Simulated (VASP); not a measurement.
```
CELL_PARAMETERS angstrom
      0.00000     3.30467     3.30467
      3.30467     0.00000     3.30467
      3.30467     3.30467     0.00000
ATOMIC_POSITIONS crystal
  Rb 0.00000 0.00000 0.00000
  Cl 0.50000 0.50000 0.50000
```

All values below come from r2SCAN meta-GGA, VASP's PBE PAW potentials (set 64) (plane waves; VASP). Settings: 520 eV cut-off, 8×8×8 Γ-centred mesh, tetrahedra with Blöchl corrections, potentials Rb_sv Cl.

Give the energies of bands 6 to 11 at the high-symmetry points, in eV from the valence-band maximum.

```csv
band,Γ,X,U,L,W
6,0.00,-0.33,-0.39,-0.83,-0.42
7,0.00,-0.10,-0.29,-0.32,-0.24
8,0.00,-0.10,-0.21,-0.32,-0.24
9,5.56,6.67,7.42,8.18,8.14
10,8.61,8.85,9.18,8.49,8.14
11,8.61,10.14,9.84,10.86,10.14
```

The gap is direct, 5.56 eV, from the valence maximum at Γ to the conduction minimum at Γ.

Measured: gap 8.50 eV (computed value off by -2.94 eV), as given by Aguado et al., (1998), arXiv:cond-mat/9809176.

The compound is RbCl in the rock salt structure. It was relaxed first.
